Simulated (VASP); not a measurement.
# Cr3Ni (Pm-3m) in VASP: further runs, part 2 of 2

VASP 6.6.1.

## 3. Single point, r2SCAN+D4, collinear spin, ferromagnetic start

This run uses another cell than the first one, of 11.05 Å³/atom.

POSCAR reads:

```
Cr3Ni
1.0
    3.5360067882      0.0000000000      0.0000000000
    0.0000000000      3.5360067882      0.0000000000
    0.0000000000      0.0000000000      3.5360067882
Cr Ni
3 1
Direct
    0.0000000000      0.5000000000      0.5000000000
    0.5000000000      0.5000000000      0.0000000000
    0.5000000000      0.0000000000      0.5000000000
    0.0000000000      0.0000000000      0.0000000000
```

INCAR.step1 reads:

```
PREC = Accurate
ENCUT = 520
ISMEAR = -1
SIGMA = 0.05
LREAL = F
LASPH = T
NELM = 150
ISPIN = 2
MAGMOM = 3 3 3 1.5
LMAXMIX = 4
NBANDS = 35
GGA = PE
ALGO = Normal
EDIFF = 1E-4
LWAVE = T
LCHARG = F
```

INCAR.step2 reads:

```
PREC = Accurate
ENCUT = 520
EDIFF = 1E-6
ISMEAR = -1
SIGMA = 0.05
LREAL = F
LASPH = T
NELM = 150
ALGO = Normal
ISIF = 2
LWAVE = F
LCHARG = F
ISPIN = 2
MAGMOM = 3 3 3 1.5
LORBIT = 11
LMAXMIX = 4
METAGGA = R2SCAN
LMIXTAU = T
IVDW = 13
VDW_S6 = 1.0
VDW_S8 = 0.6018749
VDW_A1 = 0.51559235
VDW_A2 = 5.77342911
NBANDS = 35
ISTART = 1
```

KPOINTS reads:

```
regular mesh
0
Gamma
  6 6 6
```

Potentials or basis: VASP PAW PBE potentials, release 64 (Cr_pv, Ni).

Command:

```sh
> cat potpaw_PBE.64/Cr_pv/POTCAR potpaw_PBE.64/Ni/POTCAR > POTCAR
> cp INCAR.step1 INCAR
> mpirun -np 1 vasp_std > vasp.out
> cp INCAR.step2 INCAR
> mpirun -np 1 vasp_std > vasp.out
```

It took 2.2 min on 1 thread of Intel Xeon 6975P-C (Granite Rapids), shared host; peak memory 0.2 GiB.

The run converged. Its results:

```
Free energy                                           : -56.2505 eV
Pressure                                              : 0.3 GPa
Band gap on the k mesh                                : zero (filled and empty bands overlap)
Net moment                                            : 0.02 μB per cell
Valence electrons inside the program's atomic spheres : Cr 11.27; Ni 9.65
Dispersion energy per atom                            : -0.157 eV
```

Levels at points of the mesh, in eV from the Fermi level:
Spin up:
| k point | band 19 | band 20 | band 21 | band 22 | band 23 | band 24 | band 25 | band 26 | band 27 | band 28 |
| --- | --- | --- | --- | --- | --- | --- | --- | --- | --- | --- |
| (0.00, 0.00, 0.00) | -1.30 | 0.03 | 0.03 | 1.74 | 1.74 | 1.74 | 2.38 | 2.38 | 2.82 | 3.10 |
| (0.50, 0.00, 0.00) | -1.96 | -1.74 | -0.09 | -0.09 | 0.21 | 0.55 | 0.86 | 0.97 | 0.97 | 1.32 |
| (0.50, 0.50, 0.00) | -1.82 | -1.81 | -1.47 | -1.47 | 0.19 | 0.19 | 0.60 | 0.72 | 0.72 | 1.30 |
| (0.50, 0.50, 0.50) | -0.64 | -0.64 | -0.64 | 0.28 | 0.28 | 0.28 | 0.93 | 1.75 | 1.75 | 1.75 |
Spin down:
| k point | band 21 | band 22 | band 23 | band 24 | band 25 | band 26 |
| --- | --- | --- | --- | --- | --- | --- |
| (0.00, 0.00, 0.00) | 0.04 | 1.75 | 1.75 | 1.75 | 2.38 | 2.38 |
| (0.50, 0.00, 0.00) | -0.08 | -0.08 | 0.21 | 0.56 | 0.87 | 0.97 |
| (0.50, 0.50, 0.00) | -1.47 | -1.47 | 0.20 | 0.20 | 0.61 | 0.72 |
| (0.50, 0.50, 0.50) | -0.63 | 0.27 | 0.27 | 0.27 | 0.93 | 1.76 |

Caveat: the moments typed at the start vanished in this run; the PAW data sets were made with another functional, which shifts forces and pressure a little.

## 4. Single point, r2SCAN, collinear spin, ferromagnetic start

This run uses another cell than the first one, of 11.13 Å³/atom.

POSCAR reads:

```
Cr3Ni
1.0
    3.5443842562      0.0000000000      0.0000000000
    0.0000000000      3.5443842562      0.0000000000
    0.0000000000      0.0000000000      3.5443842562
Cr Ni
3 1
Direct
    0.0000000000      0.5000000000      0.5000000000
    0.5000000000      0.5000000000      0.0000000000
    0.5000000000      0.0000000000      0.5000000000
    0.0000000000      0.0000000000      0.0000000000
```

INCAR.step1 reads:

```
SYSTEM = Cr3Ni
  ALGO = Normal
  EDIFF = 1E-4
  ENCUT = 520
  GGA = PE
  ISMEAR = -1
  ISPIN = 2
  LASPH = .TRUE.
  LCHARG = .FALSE.
  LMAXMIX = 4
  LREAL = .FALSE.
  LWAVE = .TRUE.
  MAGMOM = 3 3 3 1.5
  NBANDS = 35
  NELM = 150
  PREC = Accurate
  SIGMA = 0.05
```

INCAR.step2 reads:

```
SYSTEM = Cr3Ni
  ALGO = Normal
  EDIFF = 1E-6
  ENCUT = 520
  ISIF = 2
  ISMEAR = -1
  ISPIN = 2
  ISTART = 1
  LASPH = .TRUE.
  LCHARG = .TRUE.
  LELF = .TRUE.
  LMAXMIX = 4
  LMIXTAU = .TRUE.
  LORBIT = 11
  LREAL = .FALSE.
  LVHAR = .TRUE.
  LWAVE = .FALSE.
  MAGMOM = 3 3 3 1.5
  METAGGA = R2SCAN
  NBANDS = 35
  NELM = 150
  PREC = Accurate
  SIGMA = 0.05
```

KPOINTS reads:

```
k-points
0
G
  6 6 6
  0 0 0
```

Command:

```sh
> cat potpaw_PBE.64/Cr_pv/POTCAR potpaw_PBE.64/Ni/POTCAR > POTCAR
> cp INCAR.step1 INCAR
> mpirun -np 1 vasp_std > vasp.out
> cp INCAR.step2 INCAR
> mpirun -np 1 vasp_std > vasp.out
```

It took 2.7 min on 1 thread of Intel Xeon 6975P-C (Granite Rapids), shared host; peak memory 0.21 GiB.

It converged, with:

```yaml
Free_energy: -55.6259 eV
Pressure: 0.3 GPa
Band_gap_on_the_k_mesh: zero (filled and empty bands overlap)
Net_moment: 0.00 μB per cell
Valence_electrons_inside_the_program's_atomic_spheres: Cr 11.26; Ni 9.64
```

Levels at points of the mesh, in eV from the Fermi level:
Spin up:
```
           k point  band 20  band 21  band 22  band 23  band 24  band 25  band 26  band 27
(0.00, 0.00, 0.00)     0.03     0.03     1.73     1.73     1.73     2.36     2.36     2.80
(0.50, 0.00, 0.00)    -1.72    -0.09    -0.09     0.21     0.55     0.86     0.96     0.96
(0.50, 0.50, 0.00)    -1.79    -1.45    -1.45     0.19     0.19     0.60     0.72     0.72
(0.50, 0.50, 0.50)    -0.63    -0.63     0.27     0.27     0.27     0.91     1.74     1.74
```
Spin down:
```csv
k point,band 19,band 20,band 21,band 22,band 23,band 24,band 25,band 26,band 27,band 28
"(0.00, 0.00, 0.00)",-1.29,0.03,0.03,1.73,1.73,1.73,2.36,2.36,2.80,3.07
"(0.50, 0.00, 0.00)",-1.94,-1.72,-0.09,-0.09,0.21,0.55,0.86,0.96,0.96,1.31
"(0.50, 0.50, 0.00)",-1.80,-1.79,-1.45,-1.45,0.19,0.19,0.60,0.72,0.72,1.29
"(0.50, 0.50, 0.50)",-0.63,-0.63,-0.63,0.27,0.27,0.27,0.91,1.74,1.74,1.74
```

Caveat: the moments typed at the start vanished in this run; the PAW data sets were made with another functional, which shifts forces and pressure a little.

## 5. Relaxation of cell and atoms, PBEsol+D3(BJ), collinear spin, ferromagnetic start

This run uses another cell than the first one, of 11.37 Å³/atom.

INCAR reads:

```
PREC = Accurate ; ENCUT = 600
EDIFF = 1E-7 ; ISMEAR = -1
SIGMA = 0.05 ; LREAL = F
LASPH = T ; NELM = 150
ALGO = Normal ; ISIF = 3
LWAVE = F ; LCHARG = F
ISPIN = 2 ; MAGMOM = 3 3 3 1.5
LORBIT = 11 ; LMAXMIX = 4
GGA = PS ; IVDW = 12
IBRION = 2 ; NSW = 60
EDIFFG = -0.005
```

KPOINTS reads:

```
Automatic mesh
0
Gamma
  6 6 6
```

POSCAR reads:

```
Cr3Ni
1.0
    3.5692710000      0.0000000000      0.0000000000
    0.0000000000      3.5692710000      0.0000000000
    0.0000000000      0.0000000000      3.5692710000
Cr Ni
3 1
Direct
    0.0000000000      0.5000000000      0.5000000000
    0.5000000000      0.5000000000      0.0000000000
    0.5000000000      0.0000000000      0.5000000000
    0.0000000000      0.0000000000      0.0000000000
```

Command:

```sh
> cat potpaw_PBE.64/Cr_pv/POTCAR potpaw_PBE.64/Ni/POTCAR > POTCAR
> mpirun -np 1 vasp_std > vasp.out
```

Wall time 2.9 min (1 thread of Intel Xeon 6975P-C (Granite Rapids), shared host); peak memory 0.23 GiB.

It converged, with:

```
Free energy                                           : -38.2122 eV
Relaxed volume                                        : 10.68 Å³/atom
Relaxed cell                                          : a = 3.495 Å, b = 3.495 Å, c = 3.495 Å, α = 90.00°, β = 90.00°, γ = 90.00°
Space group after relaxing (to 0.1 Å)                 : Pm-3m (No. 221)
Energy gained by relaxing                             : 35.4 meV/atom
Ionic steps                                           : 4
Pressure after relaxing                               : -0.1 GPa
Band gap on the k mesh                                : zero (filled and empty bands overlap)
Net moment                                            : 0.00 μB per cell
Valence electrons inside the program's atomic spheres : Cr 11.14; Ni 9.67
Dispersion energy per atom                            : -0.478 eV
```

The path:
| step | energy change (eV) | largest force (eV/Å) | pressure (GPa) | volume (Å³) |
| --- | --- | --- | --- | --- |
| 1 | 0.0000 | 0.0000 | -15.46 | 45.47 |
| 2 | 0.2677 | 0.0000 | 35.29 | 38.63 |
| 3 | -0.1416 | 0.0000 | -0.51 | 42.77 |
| 4 | -0.1417 | 0.0000 | -0.06 | 42.71 |

Final structure:
```yaml
crystal:
  lattice:
    - [3.49544, 0.00000, 0.00000]
    - [0.00000, 3.49544, 0.00000]
    - [0.00000, 0.00000, 3.49544]
  atoms:
    - { symbol: Cr, position: [0.00000, 0.50000, 0.50000] }
    - { symbol: Cr, position: [0.50000, 0.50000, 0.00000] }
    - { symbol: Cr, position: [0.50000, 0.00000, 0.50000] }
    - { symbol: Ni, position: [0.00000, 0.00000, 0.00000] }
```

Levels at points of the mesh, in eV from the Fermi level:
Spin up:
| k point | band 18 | band 19 | band 20 | band 21 | band 22 | band 23 | band 24 | band 25 | band 26 | band 27 |
| --- | --- | --- | --- | --- | --- | --- | --- | --- | --- | --- |
| (0.00, 0.00, 0.00) | -1.29 | -1.29 | 0.02 | 0.02 | 1.72 | 1.72 | 1.72 | 2.17 | 2.17 | 2.82 |
| (0.50, 0.00, 0.00) | -1.93 | -1.93 | -1.73 | -0.01 | -0.01 | 0.13 | 0.53 | 0.68 | 0.99 | 0.99 |
| (0.50, 0.50, 0.00) | -1.92 | -1.82 | -1.71 | -1.53 | -1.53 | 0.27 | 0.27 | 0.52 | 0.52 | 0.53 |
| (0.50, 0.50, 0.50) | -1.47 | -0.67 | -0.67 | -0.67 | 0.48 | 0.48 | 0.48 | 1.20 | 1.61 | 1.61 |
Spin down:
```tsv
k point	band 20	band 21	band 22	band 23	band 24	band 25
(0.00, 0.00, 0.00)	0.02	0.02	1.72	1.72	1.72	2.17
(0.50, 0.00, 0.00)	-1.73	-0.01	-0.01	0.13	0.53	0.68
(0.50, 0.50, 0.00)	-1.71	-1.53	-1.53	0.27	0.27	0.52
(0.50, 0.50, 0.50)	-0.67	-0.67	0.48	0.48	0.48	1.20
```

Caveat: the moments typed at the start vanished in this run; the PAW data sets were made with another functional, which shifts forces and pressure a little.
